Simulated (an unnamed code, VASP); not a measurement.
# ScHg: VASP beside the unnamed code

Aim: how closely do two programs agree when they are given the same cell, functional and k mesh? The cell is taken from a series of runs on this material, whose earlier steps may have relaxed, scaled, displaced or heated it; both programs get it as it stands.

Method: plane waves, with VASP 6.6.1 beside it; PBEsol, in the unnamed code.

## (1) Starting point

The structure is cubic, space group Pm-3m (No. 221). Conventional cell: a = 3.501 Å, b = 3.501 Å, c = 3.501 Å, α = 90.00°, β = 90.00°, γ = 90.00°. Nearest to Sc lie 8 Hg at 3.03 Å. Nearest to Hg lie 8 Sc at 3.03 Å. Farther neighbours are not listed.

Structure file:

```xyz
2
Lattice="3.5013 0.0000 0.0000 0.0000 3.5013 0.0000 0.0000 0.0000 3.5013" Properties=species:S:1:pos:R:3 pbc="T T T"
Sc    1.7507    1.7507    1.7507
Hg    0.0000    0.0000    0.0000
```

## (2) VASP: single point, PBEsol

A single point takes one fixed geometry, so differences don't come from the geometry; what else differs is listed under the comparison.

Lines of VASP's logs that name or quote its potential files are left out.

Input file INCAR:

```
PREC     = Accurate       # precision mode
ENCUT    = 520            # plane-wave cutoff, eV
EDIFF    = 1E-7           # SCF threshold, eV
ISMEAR   = 1              # smearing method
SIGMA    = 0.2            # smearing width, eV
LREAL    = False          # projectors in reciprocal space
LASPH    = True           # aspherical terms in the spheres
NELM     = 80             # most SCF steps
ALGO     = Normal         # electronic algorithm
ISIF     = 2              # what is computed and relaxed
LWAVE    = False          # write WAVECAR
LCHARG   = False          # write CHGCAR
GGA      = PS             # functional
NBANDS   = 18             # bands
```

Input file POSCAR:

```
ScHg
1.0
    3.5013266879      0.0000000000      0.0000000000
    0.0000000000      3.5013266879      0.0000000000
    0.0000000000      0.0000000000      3.5013266879
Sc Hg
1 1
Direct
    0.5000000000      0.5000000000      0.5000000000
    0.0000000000      0.0000000000      0.0000000000
```

Input file KPOINTS:

```
Automatic mesh
0
Gamma
  12 12 12
```

Potentials, in the order of the species: Sc_sv and Hg (PBE family, release 64).

Started as:

```
> mpirun -np 1 vasp_std > vasp.out
```

Numbers of over 12 decimals in the logs are rounded to 6 here.

Output:

```text
[banner, memory and clock lines left out]
POSCAR found type information on POSCAR ScHg
 POSCAR found :  2 types and       2 ions
|                                                                             |
|                                                                             |
|     You enforced a specific xc type in the INCAR file but a different       |
|     [... a line on the potential file left out ...]
|     I HOPE YOU KNOW WHAT YOU ARE DOING!                                     |
|                                                                             |

 LDA part: xc-table for (Slater+PW92), standard interpolation
 POSCAR, INCAR and KPOINTS ok, starting setup
 FFT: planning ... GRIDC
 FFT: planning ... GRID_SOFT
 FFT: planning ... GRID
 WAVECAR not read
 entering main loop
N       E                     dE             d eps       ncg     rms          rms(c)
DAV:   1     0.251448569464E+03    0.25145E+03   -0.11816E+04  3048   0.133E+03
DAV:   2     0.241591292583E+01   -0.24903E+03   -0.24316E+03  3112   0.413E+02
DAV:   3    -0.919995576676E+01   -0.11616E+02   -0.11324E+02  4054   0.104E+02
DAV:   4    -0.940037736526E+01   -0.20042E+00   -0.19972E+00  4090   0.138E+01
DAV:   5    -0.940271544562E+01   -0.23381E-02   -0.23379E-02  3948   0.134E+00    0.716E+00
DAV:   6    -0.835281098509E+01    0.10499E+01   -0.23018E+00  3926   0.169E+01    0.282E+00
DAV:   7    -0.825577889303E+01    0.97032E-01   -0.33975E-01  3986   0.564E+00    0.177E+00
DAV:   8    -0.824786903124E+01    0.79099E-02   -0.20441E-02  3904   0.172E+00    0.427E-01
DAV:   9    -0.824699031456E+01    0.87872E-03   -0.72027E-03  4004   0.827E-01    0.101E-01
DAV:  10    -0.824681491461E+01    0.17540E-03   -0.16643E-03  3936   0.446E-01    0.384E-02
DAV:  11    -0.824681097888E+01    0.39357E-05   -0.13101E-04  3930   0.138E-01    0.167E-02
DAV:  12    -0.824681000501E+01    0.97387E-06   -0.47349E-06  4176   0.244E-02    0.481E-03
DAV:  13    -0.824680991558E+01    0.89432E-07   -0.28765E-07  3032   0.608E-03
   1 F= -.82468099E+01 E0= -.82459880E+01  d E =-.246584E-02
```

From OUTCAR (step 2):

```text
 ion  position               nearest neighbor table
   1  0.500  0.500  0.500-   2 3.03   2 3.03   2 3.03   2 3.03   2 3.03   2 3.03   2 3.03   2 3.03

   2  0.000  0.000  0.000-   1 3.03   1 3.03   1 3.03   1 3.03   1 3.03   1 3.03   1 3.03   1 3.03

----------------------------------------------------------------------------------------

  volume of cell :      42.9238

  direct lattice vectors                    reciprocal lattice vectors
     3.501326688  0.000000000  0.000000000     0.285606026  0.000000000  0.000000000
     0.000000000  3.501326688  0.000000000     0.000000000  0.285606026  0.000000000
     0.000000000  0.000000000  3.501326688     0.000000000  0.000000000  0.285606026

 Following reciprocal coordinates:
            Coordinates               Weight
  0.000000  0.000000  0.000000      1.000000
  0.083333  0.000000  0.000000      6.000000
  0.166667  0.000000  0.000000      6.000000
  0.250000  0.000000  0.000000      6.000000
  0.333333  0.000000  0.000000      6.000000
  0.416667  0.000000  0.000000      6.000000
  0.500000  0.000000  0.000000      3.000000
  0.083333  0.083333  0.000000     12.000000
  0.166667  0.083333  0.000000     24.000000
  0.250000  0.083333  0.000000     24.000000
  0.333333  0.083333  0.000000     24.000000
  0.416667  0.083333  0.000000     24.000000
  0.500000  0.083333  0.000000     12.000000
  0.166667  0.166667  0.000000     12.000000
  0.250000  0.166667  0.000000     24.000000
  0.333333  0.166667  0.000000     24.000000
  0.416667  0.166667  0.000000     24.000000
  0.500000  0.166667  0.000000     12.000000
  0.250000  0.250000  0.000000     12.000000
  0.333333  0.250000  0.000000     24.000000
  0.416667  0.250000  0.000000     24.000000
  0.500000  0.250000  0.000000     12.000000
  0.333333  0.333333  0.000000     12.000000
  0.416667  0.333333  0.000000     24.000000
 [... further k-points ...]
   k-points           NKPTS =     84   k-points in BZ     NKDIM =     84   number of bands    NBANDS=     18
   number of dos      NEDOS =    301   number of ions     NIONS =      2
[...]
13       5.0296     -0.00000
     14       5.1494     -0.00000
     15       6.4778     -0.00000
     16       7.3659     -0.00000
     17      12.6731      0.00000
     18      14.4282      0.00000

 k-point    14 :       0.1667    0.1667    0.0000
  band No.  band energies     occupation
      1     -45.6514      2.00000
      2     -24.3420      2.00000
      3     -24.3375      2.00000
      4     -24.3087      2.00000
      5      -3.6289      2.00000
      6      -3.3718      2.00000
      7      -3.3576      2.00000
      8      -2.8937      2.00000
      9      -2.8808      2.00000
     10      -2.8269      2.00000
     11       4.3483      0.62245
     12       4.3956      0.29825
     13       5.3862     -0.00000
     14       5.8735     -0.00000
     15       6.5658     -0.00000
     16       8.4230      0.00000
     17       8.6620      0.00000
     18      10.9936      0.00000

 k-point    15 :       0.2500    0.1667    0.0000
  band No.  band energies     occupation
      1     -45.6493      2.00000
      2     -24.3688      2.00000
      3     -24.3369      2.00000
      4     -24.3065      2.00000
      5      -3.5349      2.00000
      6      -3.3027      2.00000
      7      -3.1362      2.00000
      8      -2.9426      2.00000
      9      -2.8373      2.00000
     10      -2.6646      2.00000
     11       3.7561      2.00077
     12       4.4130      0.20459
     13       5.1657     -0.00000
     14       5.6849     -0.00000
     15       6.5158     -0.00000
     16       7.6800     -0.00000
     17       9.3000      0.00000
     18      11.7761      0.00000

 k-point    16 :       0.3333    0.1667    0.0000
  band No.  band energies     occupation
      1     -45.6471      2.00000
      2     -24.3973      2.00000
      3     -24.3344      2.00000
      4     -24.3043      2.00000
      5      -3.4740      2.00000
      6      -3.2476      2.00000
      7      -3.1161      2.00000
      8      -2.9979      2.00000
      9      -2.8401      2.00000
     10      -2.0179      2.00000
     11       2.7377      2.00000
     12       4.4549      0.04033
     13       5.0642     -0.00000
     14       5.5156     -0.00000
     15       6.4750     -0.00000
     16       7.3363     -0.00000
     17      10.0521      0.00000
     18      12.7281      0.00000

 [... further k-points ...]

------------------------ aborting loop because EDIFF is reached ----------------------------------------

  FORCE on cell =-STRESS in cart. coord.  units (eV):
  Direction    XX          YY          ZZ          XY          YZ          ZX
  --------------------------------------------------------------------------------------
  augment    64.64824    64.64824    64.64824     0.00000     0.00000     0.00000
  -------------------------------------------------------------------------------------
  Total       -0.6042991     -0.6042991     -0.6042991      0.0000000      0.0000000     -0.0000000
  in kB      -22.5561323    -22.5561323    -22.5561323      0.0000000      0.0000000     -0.0000000
  external PRESSURE =     -22.5561323 kB  Pullay stress =       0.0000000 kB

 VOLUME and BASIS-vectors are now :
 -----------------------------------------------------------------------------
  energy-cutoff  :      520.00
  volume of cell :       42.92
      direct lattice vectors                 reciprocal lattice vectors
     3.501326688  0.000000000  0.000000000     0.285606026  0.000000000  0.000000000
     0.000000000  3.501326688  0.000000000     0.000000000  0.285606026  0.000000000
     0.000000000  0.000000000  3.501326688     0.000000000  0.000000000  0.285606026

 POSITION                                       TOTAL-FORCE (eV/Angst)
 -----------------------------------------------------------------------------------
      1.75066      1.75066      1.75066         0.000000      0.000000      0.000000
      0.00000      0.00000      0.00000         0.000000      0.000000      0.000000
 -----------------------------------------------------------------------------------
    total drift:                                0.000000      0.000000      0.000000

  FREE ENERGIE OF THE ION-ELECTRON SYSTEM (eV)
  ---------------------------------------------------
  free  energy   TOTEN  =        -8.2468099156 eV

  energy  without entropy=       -8.2443440754  energy(sigma->0) =       -8.24598797

[... 8 further parts left out ...]
```

The run ends at a pressure of -2.26 GPa.

## (3) the unnamed code: single point, PBEsol

The unnamed code runs on its PAW soft_1 files.

The same cell, functional, mesh and smearing now go to the unnamed code, which takes its cutoff from its data sets.

Input file input.yaml:

```yaml
crystal:
  lattice:
    - [3.5013266879, 0.0, 0.0]
    - [0.0, 3.5013266879, 0.0]
    - [0.0, 0.0, 3.5013266879]
  atoms:
    - { symbol: Sc, position: [0.5, 0.5, 0.5] }
    - { symbol: Hg, position: [0.0, 0.0, 0.0] }
kpoints:
  mp_grid: { grid: [12, 12, 12] }
hamiltonian:
  xc: pbesol
  pseudopotentials: { kind: paw, paw: { folder: soft_1 }, xc_functional: pbe }
scf:
  occupations: { method: methfessel_paxton, width: 0.2 }
output:
  forces: true
  stress: true
  eigenvalues: true
```

Started as:

```
> dft run input.yaml --threads 4 --pin off --max-ram 10240MiB --backend cpu --events-out ev --progress --plain --runs-dir out
```

Output:

```text
Engine: dft, aarch64-unknown-linux-gnu
Pseudopotentials: kind: paw
Pseudopotential: Sc, paw, valence charge 11, recommended cutoff 420 eV (normal), soft_1/Sc.paw
Pseudopotential: Hg, paw, valence charge 20, recommended cutoff 420 eV (normal), soft_1/Hg.paw
Functional definition: PBEsol
  exchange = pbesol_x
  correlation = pbesol_c
Crystal: 2 atoms, lattice volume = 42.924 Å³
Basis set: ecut = 420 eV, 847 PW (Γ), exchange–correlation on 48×48×48 points (8 copies of the dense FFT grid, shifted against one another)
Bands: 20, of which v1, the nominal top of the filled ones, is band 16 counted from 1 (15 counted from 0)
Symmetry: 48 space group operations
Space group: Pm-3m (ITA 221), of the structure as read, at distance tolerance 3.5e-5 Å
k-points: 84 of 1728
Non-local potential: Sc, projectors of the file, l = 0: 3, l = 1: 2, l = 2: 3, l = 3: 1
Non-local potential: Hg, projectors of the file, l = 0: 3, l = 1: 2, l = 2: 2, l = 3: 1
PAW form: soft (Blöchl's): semilocal exchange-correlation on the pseudo side does not see the compensation charge
PAW frozen core: Sc, regenerated for the run's functional, and the local potential with it (the file was generated under x = pbe(κ = 0.804, μ = 0.219515), c = pbe(β = 0.066725))
PAW frozen core: Hg, regenerated for the run's functional, and the local potential with it (the file was generated under x = pbe(κ = 0.804, μ = 0.219515), c = pbe(β = 0.066725))
PAW one-centre angular grid: Sc, 590 points (default); XC on 64 Gauss nodes
PAW one-centre angular grid: Hg, 590 points (default); XC on 64 Gauss nodes
Initial density: superposition of atomic densities (chi_scale 0.1, normalization cell, long waves kept (reshape's long-wave potential 0.00 eV rms))
Initial wavefunctions: pseudopotential atomic-orbital guess
Functional: x = pbesol(κ = 0.804, μ = 0.123457), c = pbesol(β = 0.046)
SCF iter   1: F=—  HF=-15784.452555 eV  |F-HF|=—  |Δ(HF+E_count)|=         —  Δρ=1.10e-1  dr2=9.38e0  ethr=3.10e-3  ⟨swp⟩=4.0  Hψ=6013  notcnv=0
preconditioner: auto → Kerker (q_TF=auto, 2.584 Å⁻¹)  [metal: Δε(μ)=0.031 eV  Ē_g=5.366 eV  σ=0.200 eV  W_gap=0.13  n_scr=18 (ndim 8)  ℏωp=22.0 eV  f_vac=0.000  D(μ)=4.48/eV (n_scr^D=56)]
SCF iter   2: F=—  HF=-15782.562208 eV  |F-HF|=—  |Δ(HF+E_count)|=    1.89e0  S|Δr|=    0.00e0  Δρ=2.87e-2  dr2=5.56e-1  ethr=3.10e-3  ⟨swp⟩=2.3  Hψ=3975  notcnv=0
SCF iter   3: F=—  HF=-15782.436003 eV  |F-HF|=—  |Δ(HF+E_count)|=   1.26e-1  S|Δr|=    0.00e0  Δρ=1.39e-2  dr2=9.06e-2  ethr=1.79e-3  ⟨swp⟩=2.0  Hψ=2674  notcnv=0
SCF iter   4: F=—  HF=-15782.420845 eV  |F-HF|=—  |Δ(HF+E_count)|=   1.52e-2  S|Δr|=    0.00e0  Δρ=3.12e-3  dr2=2.81e-3  ethr=2.92e-4  ⟨swp⟩=2.1  Hψ=2856  notcnv=0
SCF iter   5: F=—  HF=-15782.420576 eV  |F-HF|=—  |Δ(HF+E_count)|=   2.69e-4  S|Δr|=    0.00e0  Δρ=5.18e-4  dr2=7.69e-5  ethr=9.07e-6  ⟨swp⟩=2.0  Hψ=3110  notcnv=0
SCF iter   6: F=—  HF=-15782.420536 eV  |F-HF|=—  |Δ(HF+E_count)|=   3.99e-5  S|Δr|=    0.00e0  Δρ=2.04e-4  dr2=2.56e-5  ethr=2.48e-7  ⟨swp⟩=2.4  Hψ=2717  notcnv=0
SCF iter   7: F=—  HF=-15782.420531 eV  |F-HF|=—  |Δ(HF+E_count)|=   4.64e-6  S|Δr|=    0.00e0  Δρ=2.63e-5  dr2=4.21e-7  ethr=8.24e-8  ⟨swp⟩=2.0  Hψ=2263  notcnv=0
SCF iter   8: F=-15782.420531 eV  HF=-15782.420531 eV  |F-HF|=3.59e-9  |Δ(HF+E_count)|=   7.45e-9  S|Δr|=    0.00e0  Δρ=6.20e-6  dr2=1.54e-8  ethr=3.23e-10  ⟨swp⟩=4.7  Hψ=6047  notcnv=0
SCF 1 converged in 8 iterations: F = -15782.420531 eV  dr2 = 1.54e-8
  greatest PAW one-centre occupation: 1.000 electrons in one spin orbital (limit 2), on the Hg atom at site 1 (counted from 0), in its partial waves of l = 0
SCF converged after 8 iterations
Stability not checked: this state was not tested for a lower state beside it, because cold or Methfessel-Paxton smearing, or corrected tetrahedra, fill the levels in a way that the test cannot read (fill_not_monotonic; see scf.lower_state_search)
Free energy (F): -15782.420531 eV
Harris-Foulkes:  -15782.420531 eV  (|F-HF|=3.59e-9)
Internal energy: -15782.417732 eV  (E = F + TS)
E sigma→0 (E₀):  -15782.419832 eV
Entropy (-TS):   -0.002799 eV (-1.400 meV/atom)
Fermi energy:    14.069705 eV
--- Per-component energies (eV) ---
  E_band       = -538.540444
  E_kinetic    = 781.031781
  E_local      = -3341.662349  (includes V_loc(G=0)·N_el)
  E_nonlocal   = 227.543566
  E_hartree    = 1388.559345
  E_xc         = -295.105918
  E_vxc        = -355.580174  (∫ρ·V_xc dr)
  E_paw        = -10777.961373  (= ΣΔE_a)
  E_vpaw       = -626.987765  (= ΣTr[D̂ρ^β])
  E_aug_tail   = 0.000489  (compensation charges beyond the density's cutoff)
  E_ewald      = -3765.281007
  E_core_change = 0.457735  (= ΣΔE_core)
  E_smearing   = -0.002799  (= −TS)
  E_closure    = 0.000000  (closes the sum)
  Σ components = -15782.420531   (vs F -15782.420531, Δ=0.00e0)
--- Forces (eV/Å), atoms counted from 1 ---
  atom   1  Sc     0.00000000    -0.00000000    -0.00000000
  atom   2  Hg    -0.00000000    -0.00000000    -0.00000000
  max |Σ_I F_I| component: 1.39e-29 eV/Å
--- Stress (GPa, compression-positive) ---
       -2.416846       0.000000       0.000000
        0.000000      -2.416846       0.000000
        0.000000       0.000000      -2.416846
  P = ⅓ Tr σ = -2.4168 GPa (-24.168 kbar)
--- Band table (eV; the first three rows and the last of 84) ---
  k-point 0: bands = [... 12 lower, 6.9633, 6.9633, 14.3695, 14.3695, 16.4688, 16.4688, 16.4688, 18.8977]
  k-point 1: bands = [... 12 lower, 6.9484, 6.9685, 14.3341, 14.3478, 16.2628, 16.2628, 16.4542, 18.3335]
  k-point 2: bands = [... 12 lower, 6.9081, 6.9828, 14.1048, 14.2878, 15.8447, 15.8447, 16.4145, 17.3777]
  k-point 83: bands = [... 12 lower, 7.4642, 12.3219, 12.3219, 12.3219, 13.1278, 16.9991, 16.9991, 19.3881]
```

The job ended after 0.92 s (4 threads of Arm Neoverse V2, shared host; peak memory 0.38 GiB).

The column dr2 measures how far the density is from self-consistency, as an energy; F and HF (Harris–Foulkes) agree once it is small.

The run ends at a pressure of -2.42 GPa.

## (4) Side by side

Known differences besides the potentials themselves: the data sets hold 31 valence electrons in the unnamed code (on its PAW soft_1 files) and 23 in VASP; the cutoff is 420 eV in the unnamed code and 520 eV in VASP; the unnamed code makes its cores anew for this functional, VASP keeps those of its PBE data sets. Total energies have different zeros and are not compared.

The two programs side by side:

```
      quantity  unnamed  VASP  difference
pressure (GPa)   -2.42  -2.26       -0.16
```

## (5) Outcome

```yaml
difference_in_pressure_single_point_pbesol: -0.16 GPa
```

The difference in pressure is -0.16 GPa (single point, PBEsol), within the 1 GPa picked in this series as the mark of a large difference. The data sets hold unlike numbers of valence electrons (31 in the unnamed code and 23 in VASP), so part of the differences may come from the potentials. Such differences can come from data sets, numerical settings and the points named under the comparisons, not from the functional's error against experiment.

[Lines on the potential files, build, host, timing and source positions are cut from VASP's logs without a mark.]

[Logs are printed without paths, hosts, clocks, repeated set-up lines and the standing remarks that a program may print on its own settings, such as how far it seeks lower states.]

[Hosts, paths, dates, database ids (printed as entryN), source tags and the programs' standing remarks are cut or masked in the printed files.]

[VASP runs that did not converge can be left out without a line of their own.]
